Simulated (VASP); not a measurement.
# CsCaF3 (Pm-3m) in VASP: single point with PBE

Aim: the single point of CsCaF3 with PBE.

Everything below comes from runs of VASP 6.6.1. Logs are shortened: lines on timing, memory, paths and dates and some standing lists are left out, and cuts for length are marked.

## 1. Starting point

The structure is cubic, space group Pm-3m (No. 221). Conventional cell: a = 4.521 Å, b = 4.521 Å, c = 4.521 Å, α = 90.00°, β = 90.00°, γ = 90.00°. Cs (site symmetry m-3m) has 12 F at 3.20 Å as nearest neighbours. Around Ca (site symmetry m-3m) lie 6 F at 2.26 Å. F (site symmetry 4/mmm) is surrounded by 2 Ca at 2.26 Å.

The cell comes from a database or a generator and needn't be the stable form of this composition.

## 2. Single point, PBE

The input, INCAR:

```
SYSTEM = CsCaF3
PREC     = Accurate       ! precision mode
ENCUT    = 520            ! plane-wave cutoff, eV
EDIFF    = 1E-6           ! SCF threshold, eV
ISMEAR   = 0              ! smearing method
SIGMA    = 0.1            ! smearing width, eV
LREAL    = .False.        ! projectors in reciprocal space
LASPH    = .True.         ! aspherical terms in the spheres
NELM     = 60             ! most SCF steps
ALGO     = Normal         ! electronic algorithm
ISIF     = 2              ! what is computed and relaxed
LWAVE    = .False.        ! write WAVECAR
LCHARG   = .False.        ! write CHGCAR
GGA      = PE             ! functional
NBANDS   = 28             ! bands
```

The input, KPOINTS:

```
Automatic mesh
0
Gamma
  4 4 4
  0 0 0
```

The input, POSCAR:

```
CsCaF3
1.0
    4.5205310300      0.0000000000      0.0000000000
    0.0000000000      4.5205310300      0.0000000000
    0.0000000000      0.0000000000      4.5205310300
Cs Ca F
1 1 3
Direct
    0.0000000000      0.0000000000      0.0000000000
    0.5000000000      0.5000000000      0.5000000000
    0.0000000000      0.5000000000      0.5000000000
    0.5000000000      0.0000000000      0.5000000000
    0.5000000000      0.5000000000      0.0000000000
```

Potentials or basis: VASP PAW PBE potentials, release 64 (Cs_sv, Ca_sv, F).

Started as:

```sh
$ cat potpaw_PBE.64/Cs_sv/POTCAR potpaw_PBE.64/Ca_sv/POTCAR potpaw_PBE.64/F/POTCAR > POTCAR
$ mpirun -np 1 vasp_std > vasp.out
```

OUTCAR:

```text
SYSTEM = CsCaF3
   PREC = Accurate
   ENCUT = 520
   EDIFF = 1E-6
   ISMEAR = 0
   LREAL = .False.
   LASPH = .True.
   NELM = 60
   ISIF = 2
   GGA = PE

 ion  position               nearest neighbor table
   1  0.000  0.000  0.000-
   2  0.500  0.500  0.500-   3 2.26   4 2.26   5 2.26   5 2.26   4 2.26   3 2.26
   3  0.000  0.500  0.500-   2 2.26   2 2.26
   4  0.500  0.000  0.500-   2 2.26   2 2.26
   5  0.500  0.500  0.000-   2 2.26   2 2.26

  LATTYP: Found a simple cubic cell.
 ALAT       =     4.5205310300

  Lattice vectors:

 A1 = (   4.5205310300,   0.0000000000,   0.0000000000)
 A2 = (   0.0000000000,   4.5205310300,   0.0000000000)
 A3 = (   0.0000000000,   0.0000000000,   4.5205310300)

Analysis of symmetry for initial positions (statically):
=====================================================================
 Subroutine PRICEL returns:
 Original cell was already a primitive cell.

 Routine SETGRP: Setting up the symmetry group for a
 simple cubic supercell.

 Subroutine GETGRP returns: Found 48 space group operations
 (whereof 48 operations were pure point group operations)
 out of a pool of 48 trial point group operations.

The static configuration has the point symmetry O_h .

Analysis of symmetry for dynamics (positions and initial velocities):
=====================================================================
 Subroutine PRICEL returns:
 Original cell was already a primitive cell.

 Routine SETGRP: Setting up the symmetry group for a
 simple cubic supercell.

 Subroutine GETGRP returns: Found 48 space group operations
 (whereof 48 operations were pure point group operations)
 out of a pool of 48 trial point group operations.

The dynamic configuration has the point symmetry O_h .

 Subroutine INISYM returns: Found 48 space group operations
 (whereof 48 operations are pure point group operations),
 and found     1 'primitive' translations

----------------------------------------------------------------------------------------

                                     Primitive cell

  volume of cell :      92.3780

  direct lattice vectors                    reciprocal lattice vectors
     4.520531030  0.000000000  0.000000000     0.221212949  0.000000000  0.000000000
     0.000000000  4.520531030  0.000000000     0.000000000  0.221212949  0.000000000
     0.000000000  0.000000000  4.520531030     0.000000000  0.000000000  0.221212949

  length of vectors
     4.520531030  4.520531030  4.520531030     0.221212949  0.221212949  0.221212949

  position of ions in fractional coordinates (direct lattice)
     0.000000000  0.000000000  0.000000000
     0.500000000  0.500000000  0.500000000
     0.000000000  0.500000000  0.500000000
     0.500000000  0.000000000  0.500000000
     0.500000000  0.500000000  0.000000000

  ion indices of the primitive-cell ions
   primitive index   ion index
                 1           1
                 2           2
                 3           3
                 4           4
                 5           5

----------------------------------------------------------------------------------------

 KPOINTS: Automatic mesh

Automatic generation of k-mesh.
 Grid dimensions read from file:
 generate k-points for:    4    4    4

 Generating k-lattice:

  Cartesian coordinates                     Fractional coordinates (reciprocal lattice)
     0.055303237  0.000000000  0.000000000     0.250000000  0.000000000  0.000000000
     0.000000000  0.055303237  0.000000000     0.000000000  0.250000000  0.000000000
     0.000000000  0.000000000  0.055303237     0.000000000  0.000000000  0.250000000

  Length of vectors
     0.055303237  0.055303237  0.055303237

  Shift w.r.t. Gamma in fractional coordinates (k-lattice)
     0.000000000  0.000000000  0.000000000

 Subroutine IBZKPT returns following result:
 ===========================================

 Found     10 irreducible k-points:

 Following reciprocal coordinates:
            Coordinates               Weight
  0.000000  0.000000  0.000000      1.000000
  0.250000  0.000000  0.000000      6.000000
  0.500000  0.000000  0.000000      3.000000
  0.250000  0.250000  0.000000     12.000000
  0.500000  0.250000  0.000000     12.000000
  0.500000  0.500000  0.000000      3.000000
  0.250000  0.250000  0.250000      8.000000
  0.500000  0.250000  0.250000     12.000000
  0.500000  0.500000  0.250000      6.000000
  0.500000  0.500000  0.500000      1.000000
   k-points           NKPTS =     10   k-points in BZ     NKDIM =     10   number of bands    NBANDS=     28
   number of dos      NEDOS =    301   number of ions     NIONS =      5
   total plane-waves  NPLWV =  46656
   dimension x,y,z NGX =    36 NGY =   36 NGZ =   36
   dimension x,y,z NGXF=    72 NGYF=   72 NGZF=   72
   ions per type =               1   1   3
   NGX,Y,Z   is equivalent  to a cutoff of  13.24, 13.24, 13.24 a.u.
   NGXF,Y,Z  is equivalent  to a cutoff of  26.48, 26.48, 26.48 a.u.
 SYSTEM =  CsCaF3
   PREC   = accura    normal or accurate (medium, high low for compatibility)
   ISTART =      0    job   : 0-new  1-cont  2-samecut
   ICHARG =      2    charge: 1-file 2-atom 10-const
   ISPIN  =      1    spin polarized calculation?
   LNONCOLLINEAR =      F non collinear calculations
   LSORBIT =      F    spin-orbit coupling
   LASPH  =      T    aspherical Exc in radial PAW
   ENCUT  =  520.0 eV  38.22 Ry    6.18 a.u.   8.41  8.41  8.41*2*pi/ulx,y,z
   NELM   =     60;   NELMIN=  2; NELMDL= -5     # of ELM steps
   EDIFF  = 0.1E-05   stopping-criterion for ELM
   LREAL  =      F    real-space projection
[... 7 lines left out ...]
   TEBEG  =    0.0;   TEEND  =   0.0 temperature during run
   PSTRESS=    0.0 pullay stress
   NELECT =      40.0000    total number of electrons
   NUPDOWN=      -1.0000    fix difference up-down
   EMIN   =  10.00;   EMAX   =-10.00  energy-range for DOS
   EFERMI =   0.00;   METHOD = LEGACY
   ISMEAR =     0;   SIGMA  =   0.10  broadening in eV -4-tet -1-fermi 0-gaus
   EFERMI_NEDOS =   21; number of points for ismear=-14 and -15
   IALGO  =     38    algorithm
   IMIX   =      4    mixing-type and parameters
     AMIX     =   0.40;   BMIX     =  1.00
     AMIX_MAG =   1.60;   BMIX_MAG =  1.00
  volume/ion in A,a.u.               =      18.48       124.68
  Fermi-wavevector in a.u.,A,eV,Ry     =   1.238527  2.340476 20.870635  1.533948
  Thomas-Fermi vector in A             =   2.373048
   LORBIT       =      0    0 simple, 1 ext, 2 COOP (PROOUT), +10 PAW based schemes
   GGA     = PE    functional components
   LHFCALC =     F    Hartree Fock is set to
   AEXX    =    0.0000 exact exchange contribution
   IVDW    =     0    specifies the selected vdW correction
   LEPSILON=     F    determine dielectric tensor
   LRPA    =     F    only Hartree local field effects (RPA)
 non-spin polarized calculation
 Gauss-broadening in eV      SIGMA  =   0.10
  energy-cutoff  :      520.00
  volume of cell :       92.38
 maximum number of plane-waves:      2517
 NGX is ok and might be reduce to    36
   NGX = 17   NGY = 17   NGZ = 17

 number of electron      40.0000029 magnetization

 Free energy of the ion-electron system (eV)
  ---------------------------------------------------
  ext. energy  EPLUGINS =         0.00000000
  ---------------------------------------------------
  free energy    TOTEN  =       -25.51137342 eV

  energy without entropy =      -25.51137342  energy(sigma->0) =      -25.51137342

 E-fermi :  -1.1141     XC(G=0):  -9.1112

 val. band max:       -1.6912858190   @ k =   0.5000   0.5000   0.5000
 cond. band min:       5.4618992726   @ k =   0.0000   0.0000   0.0000
 fundamental gap:      7.1531850916
 Fermi energy:        -1.1140575370

 k-point     1 :       0.0000    0.0000    0.0000
  band No.  band energies     occupation
      1     -37.3534      2.00000
      2     -20.9300      2.00000
      3     -20.7308      2.00000
      4     -20.7308      2.00000
      5     -18.9704      2.00000
      6     -18.4783      2.00000
[... 20 lines left out ...]
     27       9.1973      0.00000
     28       9.1973      0.00000

 k-point     2 :       0.2500    0.0000    0.0000
  band No.  band energies     occupation
      1     -37.3513      2.00000
      2     -21.0595      2.00000
      3     -20.8217      2.00000
      4     -20.7294      2.00000
      5     -18.9985      2.00000
      6     -18.4762      2.00000
[... 20 lines left out ...]
     27       9.0876      0.00000
     28       9.7492      0.00000

 k-point     3 :       0.5000    0.0000    0.0000
  band No.  band energies     occupation
      1     -37.3493      2.00000
      2     -21.2391      2.00000
      3     -20.8150      2.00000
      4     -20.7276      2.00000
      5     -19.0262      2.00000
      6     -18.4741      2.00000
[... 20 lines left out ...]
     27       8.8867      0.00000
     28       9.2755      0.00000

 k-point     4 :       0.2500    0.2500    0.0000
  band No.  band energies     occupation
      1     -37.3493      2.00000
      2     -21.0681      2.00000
      3     -20.9997      2.00000
      4     -20.7678      2.00000
      5     -19.0155      2.00000
      6     -18.4742      2.00000
[... 20 lines left out ...]
     27       9.1201      0.00000
     28       9.5608      0.00000

 k-point     5 :       0.5000    0.2500    0.0000
  band No.  band energies     occupation
      1     -37.3472      2.00000
      2     -21.2268      2.00000
      3     -21.0198      2.00000
      4     -20.7660      2.00000
      5     -19.0323      2.00000
      6     -18.4721      2.00000
[... 20 lines left out ...]
     27       9.4461      0.00000
     28       9.7507      0.00000

 k-point     6 :       0.5000    0.5000    0.0000
  band No.  band energies     occupation
      1     -37.3452      2.00000
      2     -21.2143      2.00000
      3     -21.2143      2.00000
      4     -20.7670      2.00000
      5     -19.0386      2.00000
      6     -18.4702      2.00000
[... 20 lines left out ...]
     27      10.6364      0.00000
     28      10.7057      0.00000

 k-point     7 :       0.2500    0.2500    0.2500
  band No.  band energies     occupation
      1     -37.3472      2.00000
      2     -21.0703      2.00000
      3     -20.9971      2.00000
      4     -20.9971      2.00000
      5     -19.0220      2.00000
      6     -18.1185      2.00000
[... 20 lines left out ...]
     27       9.5564      0.00000
     28       9.5565      0.00000

 k-point     8 :       0.5000    0.2500    0.2500
  band No.  band energies     occupation
      1     -37.3452      2.00000
      2     -21.2191      2.00000
      3     -21.0330      2.00000
      4     -20.9950      2.00000
      5     -19.0283      2.00000
      6     -18.1139      2.00000
[... 20 lines left out ...]
     27       8.7932      0.00000
     28       9.9573      0.00000

 k-point     9 :       0.5000    0.5000    0.2500
  band No.  band energies     occupation
      1     -37.3431      2.00000
      2     -21.2115      2.00000
      3     -21.2115      2.00000
      4     -21.0115      2.00000
      5     -19.0243      2.00000
      6     -18.1090      2.00000
[... 20 lines left out ...]
     27       9.4911      0.00000
     28      10.2292      0.00000

 k-point    10 :       0.5000    0.5000    0.5000
  band No.  band energies     occupation
      1     -37.3411      2.00000
      2     -21.2085      2.00000
      3     -21.2085      2.00000
      4     -21.2085      2.00000
      5     -19.0099      2.00000
      6     -17.7903      2.00000
[... 20 lines left out ...]
     27      10.7586      0.00000
     28      10.7586      0.00000

------------------------ aborting loop because EDIFF is reached ----------------------------------------

  FORCE on cell =-STRESS in cart. coord.  units (eV):
  Direction    XX          YY          ZZ          XY          YZ          ZX
  --------------------------------------------------------------------------------------
  -------------------------------------------------------------------------------------
  Total        1.2456448      1.2456448      1.2456448      0.0000000     -0.0000000      0.0000000
  in kB       21.6041124     21.6041124     21.6041124      0.0000000     -0.0000000      0.0000000
  external PRESSURE =      21.6041124 kB  Pullay stress =       0.0000000 kB

 VOLUME and BASIS-vectors are now :
 -----------------------------------------------------------------------------
  energy-cutoff  :      520.00
  volume of cell :       92.38
      direct lattice vectors                 reciprocal lattice vectors
     4.520531030  0.000000000  0.000000000     0.221212949  0.000000000  0.000000000
     0.000000000  4.520531030  0.000000000     0.000000000  0.221212949  0.000000000
     0.000000000  0.000000000  4.520531030     0.000000000  0.000000000  0.221212949

 POSITION                                       TOTAL-FORCE (eV/Angst)
 -----------------------------------------------------------------------------------
      0.00000      0.00000      0.00000         0.000000      0.000000      0.000000
      2.26027      2.26027      2.26027         0.000000      0.000000      0.000000
      0.00000      2.26027      2.26027         0.000000      0.000000      0.000000
      2.26027      0.00000      2.26027         0.000000      0.000000      0.000000
      2.26027      2.26027      0.00000         0.000000      0.000000      0.000000
 -----------------------------------------------------------------------------------
    total drift:                                0.000000      0.000000      0.000000

  FREE ENERGIE OF THE ION-ELECTRON SYSTEM (eV)
  ---------------------------------------------------
  free  energy   TOTEN  =       -25.5113734177 eV

  energy  without entropy=      -25.5113734177  energy(sigma->0) =      -25.51137342
```

It took 23 s on 1 thread of Intel Xeon Platinum 8488C (Sapphire Rapids), shared host; peak memory 0.2 GiB.

What came out:

```
Free energy            : -25.5114 eV
Pressure               : 2.2 GPa
Band gap on the k mesh : 7.15 eV, indirect (least direct gap 7.18 eV)
```

Caveat: spin-orbit coupling is left out, which moves the levels of the heavy elements.
